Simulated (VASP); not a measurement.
# Lattice of Sn2Ir, functional by functional, part 2 of 2

Aim: relax Sn2Ir at several levels of theory and compare the cells. The starting structure is a measured crystal structure from the Crystallography Open Database. The first relaxation on each setting starts from this cell expanded by 3 % in volume.

VASP 6.6.1.

Results so far: PBEsol 21.33 Å³ an atom; LDA 20.93 Å³ an atom; PBE 22.20 Å³ an atom; PBEsol + D3(BJ) 20.73 Å³ an atom.

### Step 6. Relaxation with r2SCAN

Level of this step: r2SCAN; plane waves and PAW (Ir, Sn_d) (VASP).

r2SCAN adds the kinetic-energy density, costs more than a GGA and is run with LASPH.

The input, INCAR:

```
SYSTEM = Sn2Ir
PREC = Accurate
ENCUT = 450
EDIFF = 1E-06
NELM = 100
ISMEAR = 1
SIGMA = 0.15
LREAL = .FALSE.
ALGO = Normal
METAGGA = R2SCAN
LASPH = .TRUE.
NBANDS = 24
LORBIT = 11
LWAVE = .FALSE.
LCHARG = .FALSE.
KPAR = 4
IBRION = 2
NSW = 50
ISIF = 3
EDIFFG = -0.006
```

The input, POSCAR:

```
Sn2Ir
1.0
    0.0000000000      3.2003782783      3.2003782783
    3.2003782783      0.0000000000      3.2003782783
    3.2003782783      3.2003782783      0.0000000000
Ir Sn
1 2
Direct
    0.0000000000      0.0000000000      0.0000000000
    0.7500000000      0.7500000000      0.7500000000
    0.2500000000      0.2500000000      0.2500000000
```

The input, KPOINTS:

```
Automatic mesh
0
Gamma
10 10 10
0 0 0
```

Potentials, in the order of the species: Ir and Sn_d (PBE family, release 64).

Command:

```bash
mpirun -np 4 vasp_std
```

Output:

```text
[banner, memory and clock lines left out]
running    4 mpi-ranks, on    1 nodes
[...]
[... a notice as in an earlier step ...]

 LDA part: xc-table for (None), standard interpolation
 POSCAR, INCAR and KPOINTS ok, starting setup
[...]
entering main loop
       N       E                     dE             d eps       ncg     rms          rms(c)
DAV:   1     0.249168437932E+03    0.24917E+03   -0.17618E+04  2304   0.220E+03
DAV:   2    -0.721597478130E+02   -0.32133E+03   -0.31369E+03  2256   0.538E+02
DAV:   3    -0.108197921720E+03   -0.36038E+02   -0.35682E+02  2848   0.172E+02
DAV:   4    -0.109262955528E+03   -0.10650E+01   -0.10641E+01  2496   0.333E+01
[...]
DAV:  11    -0.102790532403E+03   -0.36844E-04   -0.40809E-04  2736   0.195E-01    0.347E-02
DAV:  12    -0.102790520618E+03    0.11785E-04   -0.90241E-05  2440   0.798E-02    0.140E-02
DAV:  13    -0.102790520185E+03    0.43217E-06   -0.61949E-06  2504   0.172E-02
   1 F= -.10279052E+03 E0= -.10278983E+03  d E =-.102791E+03
[...]
2 F= -.10278468E+03 E0= -.10278386E+03  d E =0.583698E-02
 trial-energy change:    0.005837  1 .order    0.005844   -0.021067    0.032756
 step:   0.3914(harm=  0.3914)  dis= 0.00000  next Energy=  -102.794643 (dE=-0.412E-02)
[...]
N       E                     dE             d eps       ncg     rms          rms(c)
DAV:   1    -0.102929284161E+03   -0.14460E+00   -0.31630E+00  2480   0.281E+01    0.219E+00
DAV:   2    -0.102820595956E+03    0.10869E+00   -0.31170E-01  2984   0.738E+00    0.868E-01
DAV:   3    -0.102801056554E+03    0.19539E-01   -0.44858E-02  3040   0.334E+00    0.476E-01
DAV:   4    -0.102795006372E+03    0.60502E-02   -0.15710E-02  3008   0.175E+00    0.850E-02
DAV:   5    -0.102794636730E+03    0.36964E-03   -0.11745E-03  2320   0.370E-01    0.298E-02
DAV:   6    -0.102794604419E+03    0.32311E-04   -0.49836E-05  3448   0.656E-02    0.279E-02
DAV:   7    -0.102794593334E+03    0.11086E-04   -0.14780E-05  2336   0.296E-02    0.748E-03
DAV:   8    -0.102794586377E+03    0.69570E-05   -0.63504E-06  2648   0.239E-02    0.332E-03
DAV:   9    -0.102794586484E+03   -0.10775E-06   -0.51080E-07  1224   0.908E-03
   3 F= -.10279459E+03 E0= -.10279384E+03  d E =-.406630E-02
[...]
reached required accuracy - stopping structural energy minimisation
```

It took 52 s on 4 MPI ranks of Intel Xeon 6975P-C (Granite Rapids), shared host; peak memory 0.93 GiB.

From OUTCAR (step 6):

```text
  Total        0.0074042      0.0074042      0.0074042      0.0000000     -0.0000000      0.0000000
  in kB        0.1832259      0.1832259      0.1832259      0.0000000     -0.0000000      0.0000000
  external PRESSURE =       0.1832259 kB  Pullay stress =       0.0000000 kB

 POSITION                                       TOTAL-FORCE (eV/Angst)
 -----------------------------------------------------------------------------------
      0.00000      0.00000      0.00000         0.000000     -0.000000      0.000000
      4.78060      4.78060      4.78060        -0.000000     -0.000000     -0.000000
      1.59353      1.59353      1.59353         0.000000      0.000000      0.000000
 -----------------------------------------------------------------------------------
    total drift:                               -0.000000     -0.000000      0.000000

  FREE ENERGIE OF THE ION-ELECTRON SYSTEM (eV)
  ---------------------------------------------------
  free  energy   TOTEN  =      -102.7945864845 eV

  energy  without entropy=     -102.7923415708  energy(sigma->0) =     -102.79383818

[... 2 parts as in an earlier step ...]

[... 2 further parts left out ...]
[key lines of the parts left out:]
E-fermi :   8.6845
```

With r2SCAN the relaxed cell holds 21.582 Å³ an atom, +1.72 % against the measured cell, with a = 6.374 Å. That is +1.20 % from PBEsol.

### Step 7. Relaxation with r2SCAN + rVV10

rVV10 adds a nonlocal correlation energy for dispersion. This run starts from the cell of an earlier relaxation, which isn't shown; the restart sets up the plane waves anew.

Changes to INCAR since step 6:

```diff
@@ -10,2 +10,6 @@
 METAGGA = R2SCAN
+LUSE_VDW = .TRUE.
+IVDW_NL = 2
+BPARAM = 11.95
+CPARAM = 0.0093
 LASPH = .TRUE.
```

The input, POSCAR:

```
Sn2Ir
1.0
    0.0000000000      3.1777653907      3.1777653907
    3.1777653907      0.0000000000      3.1777653907
    3.1777653907      3.1777653907      0.0000000000
Ir Sn
1 2
Direct
    0.0000000000      0.0000000000      0.0000000000
    0.7500000000      0.7500000000      0.7500000000
    0.2500000000      0.2500000000      0.2500000000
```

KPOINTS is that of step 6.

Command:

```bash
mpirun -np 4 vasp_std
```

Output:

```text
[banner, memory and clock lines left out]
running    4 mpi-ranks, on    1 nodes
[...]
|                                                                             |
|               ----> ADVICE to this user running VASP <----                  |
|                                                                             |
|     You have switched on vdW-DFT.                                           |
|     This routine was written and supplied by Jiri Klimes. We recommend      |
|     that you carefully read and cite the following publications:            |
|       J. Klimes, D.R. Bowler, A. Michelides                                 |
|          J. Phys.: Cond Matt. 22 022201 (2010)                              |
|       J. Klimes, D.R. Bowler, A. Michelides                                 |
|          Phys. Rev. B. 83, 195131 (2011)                                    |
|     and references therein.                                                 |
|                                                                             |

[...]
DAV:  12    -0.101923752773E+03    0.12040E-04   -0.77316E-05  2560   0.766E-02    0.137E-02
Total rVV10 correction in eV:      0.8678092    41.5464171
Total rVV10 correction in eV:      0.8678092    41.5464171
Total rVV10 correction in eV:      0.8678092    41.5464171
Total rVV10 correction in eV:      0.8678092    41.5464171
DAV:  13    -0.101923751724E+03    0.10488E-05   -0.64878E-06  2504   0.180E-02    0.342E-03
Total rVV10 correction in eV:      0.8677964    41.5464171
Total rVV10 correction in eV:      0.8677964    41.5464171
Total rVV10 correction in eV:      0.8677964    41.5464171
Total rVV10 correction in eV:      0.8677964    41.5464171
DAV:  14    -0.101923751440E+03    0.28473E-06   -0.71817E-07  1288   0.106E-02
Total rVV10 correction in eV:      0.8677977    41.5464171
Total rVV10 correction in eV:      0.8677977    41.5464171
Total rVV10 correction in eV:      0.8677977    41.5464171
Total rVV10 correction in eV:      0.8677977    41.5464171
Total rVV10 correction in eV:      0.8677955    41.5464171
Total rVV10 correction in eV:      0.8677955    41.5464171
Total rVV10 correction in eV:      0.8677955    41.5464171
Total rVV10 correction in eV:      0.8677955    41.5464171
   1 F= -.10192375E+03 E0= -.10192296E+03  d E =-.101924E+03
[...]
reached required accuracy - stopping structural energy minimisation
```

It took 46 s on 4 MPI ranks; peak memory 1.4 GiB.

From OUTCAR (step 7):

```text
  Total        0.0008487      0.0008487      0.0008487     -0.0000000      0.0000000     -0.0000000
  in kB        0.0211861      0.0211861      0.0211861     -0.0000000      0.0000000     -0.0000000
  external PRESSURE =       0.0211861 kB  Pullay stress =       0.0000000 kB

 POSITION                                       TOTAL-FORCE (eV/Angst)
 -----------------------------------------------------------------------------------
      0.00000      0.00000      0.00000         0.000000     -0.000000     -0.000000
      4.76665      4.76665      4.76665        -0.000000     -0.000000     -0.000000
      1.58888      1.58888      1.58888        -0.000000      0.000000      0.000000
 -----------------------------------------------------------------------------------
    total drift:                               -0.000000     -0.000000      0.000000

  FREE ENERGIE OF THE ION-ELECTRON SYSTEM (eV)
  ---------------------------------------------------
  free  energy   TOTEN  =      -101.9237514397 eV

  energy  without entropy=     -101.9213910071  energy(sigma->0) =     -101.92296463

[... 2 parts as in an earlier step ...]

[... 2 further parts left out ...]
[key lines of the parts left out:]
E-fermi :   8.7845
```

With r2SCAN + rVV10 the relaxed cell holds 21.393 Å³ an atom, +0.83 % against the measured cell, with a = 6.356 Å. That is +0.31 % from PBEsol.

### Step 8. All runs side by side

```csv
level,volume (Å³/atom),against the measured cell (%),a (Å),pressure left (GPa),core minutes
PBEsol,21.327,0.52,6.3489,-0.02,1.55
LDA,20.932,-1.34,6.3095,-0.02,1.36
PBE,22.197,4.62,6.4341,-0.01,1.49
PBEsol + D3(BJ),20.734,-2.28,6.2895,0.0,1.75
r2SCAN,21.582,1.72,6.3741,0.02,3.47
r2SCAN + rVV10,21.393,0.83,6.3555,0.0,12.4
```

Core minutes are wall time times ranks, summed over the relaxations behind a row (those for a bulk modulus apart), on shared hosts.

### Step 9. Results

```yaml
volume_pbesol: 21.33 Å³/atom
volume_lda: 20.93 Å³/atom
volume_pbe: 22.20 Å³/atom
volume_pbesol_d3_bj: 20.73 Å³/atom
volume_r2scan: 21.58 Å³/atom
volume_r2scan_rvv10: 21.39 Å³/atom
```

What this shows: Across 6 levels the volume of Sn2Ir spans 7.1 %, from 20.73 Å³ an atom (PBEsol + D3(BJ)) to 22.20 Å³ (PBE). Against the measured volume of the starting structure, PBEsol comes nearest (+0.5 %) and PBE lies farthest (+4.6 %). The measured cell holds zero-point expansion and, unless it was taken cold, thermal expansion, which the runs lack, so small differences decide nothing. Adding D3(BJ) to PBEsol changes the volume by -2.8 %. Adding rVV10 to r2SCAN changes the volume by -0.9 %. Spin-orbit coupling is left out of all runs, which can matter with elements this heavy. All runs keep the symmetry of the start, so they can't find a distortion of lower symmetry. Further runs on this material are not shown.

[Lines on the potential files, build, host, timing and source positions are cut from VASP's logs without a mark.]

[Logs are printed without paths, hosts, clocks, repeated set-up lines and the standing remarks that a program may print on its own settings, such as how far it seeks lower states.]

[Hosts, paths, dates, database ids (printed as entryN), source tags and the programs' standing remarks are cut or masked in the printed files.]
